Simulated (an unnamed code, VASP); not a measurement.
**Cross-check of FeP between VASP and the unnamed code**

One calculation is typed for both programs; each brings its own data sets and cutoff. How far apart do they land? The cell is taken from a series of VASP runs on this material, whose earlier steps may have relaxed, scaled or displaced it; both programs get it as it stands.

Main program and level: unnamed code; plane waves, with VASP 6.6.1 beside it; single point at PBEsol, single point at r2SCAN and single point at PBEsol, DFT+U.

## 1. The structure

Symmetry: Pnma, No. 62, orthorhombic system. Conventional cell: a = 5.187 Å, b = 3.093 Å, c = 5.793 Å, α = 90.00°, β = 90.00°, γ = 90.00°. Nearest to Fe lie 6 P at 2.26 to 2.35 Å. Nearest to P lie 6 Fe at 2.26 to 2.35 Å. Farther neighbours are not listed.

Coordinates:

```xyz
8
Lattice="5.1870 0.0000 0.0000 0.0000 3.0930 0.0000 0.0000 0.0000 5.7930" Properties=species:S:1:pos:R:3 pbc="T T T"
Fe    2.5676    2.3197    1.7379
Fe    2.6194    0.7732    4.0551
Fe    0.0259    0.7732    4.6344
Fe    5.1611    2.3197    1.1586
P     1.6080    2.3197    5.3875
P     3.5790    0.7732    0.4055
P     0.9855    0.7732    2.4910
P     4.2015    2.3197    3.3020
```

## 2. VASP: single point, PBEsol

With cell and atoms fixed, the geometry can't cause a difference; cores, projectors, grids and the points listed under the comparison can.

Lines of VASP's logs that name or quote its potential files are left out.

File INCAR:

```
SYSTEM = FeP
PREC = Accurate
ENCUT = 400
EDIFF = 1E-06
NELM = 150
ISMEAR = 1
SIGMA = 0.15
LREAL = .FALSE.
ALGO = Normal
GGA = PS
NBANDS = 38
ISPIN = 2
MAGMOM = 3 -3 3 -3 0 0 0 0
LMAXMIX = 4
LORBIT = 11
LWAVE = .FALSE.
LCHARG = .FALSE.
KPAR = 4
```

File POSCAR:

```
FeP
1.0
    5.1870000000      0.0000000000      0.0000000000
    0.0000000000      3.0930000000      0.0000000000
    0.0000000000      0.0000000000      5.7930000000
Fe P
4 4
Direct
    0.4950000000      0.7500000000      0.3000000000
    0.5050000000      0.2500000000      0.7000000000
    0.0050000000      0.2500000000      0.8000000000
    0.9950000000      0.7500000000      0.2000000000
    0.3100000000      0.7500000000      0.9300000000
    0.6900000000      0.2500000000      0.0700000000
    0.1900000000      0.2500000000      0.4300000000
    0.8100000000      0.7500000000      0.5700000000
```

File KPOINTS:

```
Automatic mesh
0
Gamma
6 10 6
0 0 0
```

The projector-augmented-wave data sets are Fe and P (PBE family, release 64).

Launch:

```console
$ mpirun -np 4 vasp_std
```

Numbers of over 12 decimals in the logs are rounded to 6 here.

What it wrote:

```text
[banner, memory and clock lines left out]
running    4 mpi-ranks, on    1 nodes
 distrk:  each k-point on    1 cores,    4 groups
 distr:  one band on    1 cores,    1 groups

 POSCAR found type information on POSCAR FeP
 POSCAR found :  2 types and       8 ions
|                                                                             |
|               ----> ADVICE to this user running VASP <----                  |
|                                                                             |
|     You enforced a specific xc type in the INCAR file but a different       |
|     [... a line on the potential file left out ...]
|     I HOPE YOU KNOW WHAT YOU ARE DOING!                                     |
|                                                                             |

 LDA part: xc-table for (Slater+PW92), standard interpolation
 POSCAR, INCAR and KPOINTS ok, starting setup
 FFT: planning ... GRIDC
 FFT: planning ... GRID_SOFT
 FFT: planning ... GRID
 WAVECAR not read
 entering main loop
       N       E                     dE             d eps       ncg     rms          rms(c)
DAV:   1     0.366970651072E+03    0.36697E+03   -0.18105E+04 14592   0.125E+03
DAV:   2    -0.330913494773E+02   -0.40006E+03   -0.38022E+03 14592   0.334E+02
DAV:   3    -0.688302674949E+02   -0.35739E+02   -0.33698E+02 17446   0.113E+02
DAV:   4    -0.708173521133E+02   -0.19871E+01   -0.19646E+01 19970   0.266E+01
DAV:   5    -0.708796133573E+02   -0.62261E-01   -0.62223E-01 20396   0.452E+00    0.355E+01
DAV:   6    -0.769411165416E+02   -0.60615E+01   -0.11612E+02 21490   0.133E+02    0.337E+01
DAV:   7    -0.643268820038E+02    0.12614E+02   -0.52067E+01 17456   0.107E+02    0.102E+01
DAV:   8    -0.647783268639E+02   -0.45144E+00   -0.74892E+00 18412   0.130E+01    0.469E+00
DAV:   9    -0.645936221301E+02    0.18470E+00   -0.61829E-01 22054   0.878E+00    0.178E+00
DAV:  10    -0.645927237489E+02    0.89838E-03   -0.51059E-02 16960   0.153E+00    0.884E-01
DAV:  11    -0.645872556261E+02    0.54681E-02   -0.64530E-03 23146   0.722E-01    0.203E-01
DAV:  12    -0.645872230513E+02    0.32575E-04   -0.78240E-04 20428   0.213E-01    0.117E-01
DAV:  13    -0.645872145340E+02    0.85173E-05   -0.49122E-05 20956   0.767E-02    0.731E-02
DAV:  14    -0.645872041672E+02    0.10367E-04   -0.33290E-05 22812   0.494E-02    0.316E-02
DAV:  15    -0.645872045953E+02   -0.42808E-06   -0.10946E-05 20002   0.291E-02    0.145E-02
DAV:  16    -0.645872051187E+02   -0.52339E-06   -0.22197E-06 11060   0.132E-02
   1 F= -.64587205E+02 E0= -.64590292E+02  d E =0.926054E-02  mag=    -0.0000
```

OUTCAR, selected parts (step 2):

```text
ion  position               nearest neighbor table
   1  0.495  0.750  0.300-   8 2.26   6 2.28   6 2.28   7 2.34   7 2.34   5 2.35   4 2.66   4 2.66
                             2 2.79   2 2.79
   2  0.505  0.250  0.700-   7 2.26   5 2.28   5 2.28   8 2.34   8 2.34   6 2.35   3 2.66   3 2.66
                             1 2.79   1 2.79
   3  0.005  0.250  0.800-   6 2.26   8 2.28   8 2.28   5 2.34   5 2.34   7 2.35   2 2.66   2 2.66
                             4 2.79   4 2.79
   4  0.995  0.750  0.200-   5 2.26   7 2.28   7 2.28   6 2.34   6 2.34   8 2.35   1 2.66   1 2.66
                             3 2.79   3 2.79
   5  0.310  0.750  0.930-   4 2.26   2 2.28   2 2.28   3 2.34   3 2.34   1 2.35   6 2.63   6 2.63

  LATTYP: Found a simple orthorhombic cell.
 ALAT       =     3.0930000000
 B/A-ratio  =     1.6770126091
 C/A-ratio  =     1.8729388943

 Subroutine GETGRP returns: Found  8 space group operations
 (whereof  2 operations were pure point group operations)

The static configuration has the point symmetry S_2 .
 The point group associated with its full space group is D_2h.

 Found     96 irreducible k-points:

   k-points           NKPTS =     96   k-points in BZ     NKDIM =     96   number of bands    NBANDS=     38

   dimension x,y,z NGX =    36 NGY =   20 NGZ =   40
   dimension x,y,z NGXF=    72 NGYF=   40 NGZF=   80

   ENCUT  =  400.0 eV  29.40 Ry    5.42 a.u.   8.46  5.04  9.45*2*pi/ulx,y,z

   NELECT =      52.0000    total number of electrons

 k-points in reciprocal lattice and weights: Automatic mesh
   0.00000000  0.00000000  0.00000000       0.003
   0.16666667  0.00000000  0.00000000       0.006
   0.33333333  0.00000000  0.00000000       0.006
   0.50000000  0.00000000  0.00000000       0.003
   0.00000000  0.10000000  0.00000000       0.006
   0.16666667  0.10000000  0.00000000       0.011
   0.33333333  0.10000000  0.00000000       0.011
   0.50000000  0.10000000  0.00000000       0.006
   0.00000000  0.20000000  0.00000000       0.006
[...]
0.33333333  0.50000000  0.50000000       0.006
   0.50000000  0.50000000  0.50000000       0.003

 average (electrostatic) potential at core
       1 -39.9611       2 -39.9611       3 -39.9611       4 -39.9611       5 -80.1179
       6 -80.1179       7 -80.1179       8 -80.1179

 E-fermi :   8.9854

 spin component 1
 k-point     1 :       0.0000    0.0000    0.0000
  band No.  band energies     occupation
    ...
     23       8.0943      1.00000
     24       8.4249      1.00000
     25       8.4645      1.00001
     26       8.8397      1.02192
     27       8.8757      0.97052
     28       9.5338     -0.00000
     29      10.6446     -0.00000
     30      10.7378     -0.00000
     31      11.9482     -0.00000
     32      12.0762      0.00000
    ...

 k-point     2 :       0.1667    0.0000    0.0000
  band No.  band energies     occupation
    ...
     22       8.1401      1.00000
     23       8.2696      1.00000
     24       8.4995      1.00002
     25       8.6335      1.00224
     26       8.8760      0.96984
     27       9.0185      0.31826
     28       9.5586     -0.00000
     29      10.8242     -0.00000
     30      10.8992     -0.00000
     31      11.5077     -0.00000
    ...

 k-point     3 :       0.3333    0.0000    0.0000
  band No.  band energies     occupation
    ...
     22       8.1226      1.00000
     23       8.3717      1.00000
     24       8.5434      1.00013
     25       8.6694      1.00557
     26       8.8013      1.03546
     27       9.6473     -0.00000
     28       9.8134     -0.00000
     29      10.5680     -0.00000
     30      11.1506     -0.00000
     31      11.6527     -0.00000
    ...

 k-point     4 :       0.5000    0.0000    0.0000
  band No.  band energies     occupation
    ...
     22       8.0036      1.00000
     23       8.5642      1.00026
     24       8.5670      1.00029
     25       8.6477      1.00327
     26       8.6579      1.00423
     27       9.8051     -0.00000
     28      10.0462     -0.00000
     29      10.7588     -0.00000
     30      10.8068     -0.00000
     31      11.5187     -0.00000
    ...

 k-point     5 :       0.0000    0.1000    0.0000
  band No.  band energies     occupation
    ...
     23       8.3884      1.00000
     24       8.4430      1.00000
     25       8.5557      1.00019
     26       8.7614      1.02793
     27       8.8783      0.96483
     28       9.5810     -0.00000
     29      10.6114     -0.00000
     30      10.8758     -0.00000
     31      11.3927     -0.00000
     32      11.6117     -0.00000
    ...

 k-point     6 :       0.1667    0.1000    0.0000
  band No.  band energies     occupation
    ...
     23       8.3147      1.00000
     24       8.5395      1.00011
     25       8.6594      1.00438
     26       8.8663      0.98851
     27       8.9458      0.71525
     28       9.6102     -0.00000
     29      10.8349     -0.00000
     30      10.9975     -0.00000
     31      11.3442     -0.00000
     32      11.5575     -0.00000
    ...

  Total       -7.2339160     -6.8347526     -7.3967228     -0.0000000      0.0000000      0.0000000
  in kB     -124.7051375   -117.8239786   -127.5117575     -0.0000000      0.0000000      0.0000000
  external PRESSURE =    -123.3469578 kB  Pullay stress =       0.0000000 kB

  energy-cutoff  :      400.00
  volume of cell :       92.94
      direct lattice vectors                 reciprocal lattice vectors
     5.187000000  0.000000000  0.000000000     0.192789666  0.000000000  0.000000000
     0.000000000  3.093000000  0.000000000     0.000000000  0.323310702  0.000000000
     0.000000000  0.000000000  5.793000000     0.000000000  0.000000000  0.172622130

 POSITION                                       TOTAL-FORCE (eV/Angst)
 -----------------------------------------------------------------------------------
      2.56756      2.31975      1.73790         0.177852      0.000000     -0.214389
      2.61944      0.77325      4.05510        -0.177852     -0.000000      0.214389
      0.02594      0.77325      4.63440        -0.177852     -0.000000     -0.214389
      5.16106      2.31975      1.15860         0.177852      0.000000      0.214389
      1.60797      2.31975      5.38749        -0.161948      0.000000      0.146832
      3.57903      0.77325      0.40551         0.161948     -0.000000     -0.146832
      0.98553      0.77325      2.49099         0.161948      0.000000      0.146832
      4.20147      2.31975      3.30201        -0.161948      0.000000     -0.146832
 -----------------------------------------------------------------------------------
    total drift:                                0.000000     -0.000000     -0.000000

  FREE ENERGIE OF THE ION-ELECTRON SYSTEM (eV)
  ---------------------------------------------------
  free  energy   TOTEN  =       -64.5872051187 eV

  energy  without entropy=      -64.5964656550  energy(sigma->0) =      -64.59029196

 total charge
# of ion       s       p       d       tot
------------------------------------------
    1        0.430   0.633   6.559   7.622
    2        0.430   0.633   6.559   7.622
    3        0.430   0.633   6.559   7.622
    4        0.430   0.633   6.559   7.622
    5        1.013   1.412   0.000   2.425
    6        1.013   1.412   0.000   2.425
    7        1.013   1.412   0.000   2.425
    8        1.013   1.412   0.000   2.425
--------------------------------------------------
tot          5.770   8.181  26.236  40.186

 magnetization (x)
# of ion       s       p       d       tot
------------------------------------------
    1        0.009   0.008   0.692   0.709
    2       -0.009  -0.008  -0.692  -0.709
    3        0.009   0.008   0.692   0.709
    4       -0.009  -0.008  -0.692  -0.709
    5        0.002  -0.001   0.000   0.001
    6       -0.002   0.001   0.000  -0.001
    7        0.002  -0.001   0.000   0.001
    8       -0.002   0.001   0.000  -0.001
--------------------------------------------------
tot          0.000   0.000   0.000   0.000

[... 1 further part left out ...]
```

The magnetic state follows from one typed start and may not be the lowest.

(Part 1 of 3 ends here.)

[Lines on the potential files, build, host, timing and source positions are cut from VASP's logs without a mark.]

[Logs are printed without paths, hosts, clocks, repeated set-up lines and the standing remarks that a program may print on its own settings, such as how far it seeks lower states.]

[Hosts, paths, dates, database ids (printed as entryN), source tags and the programs' standing remarks are cut or masked in the printed files.]
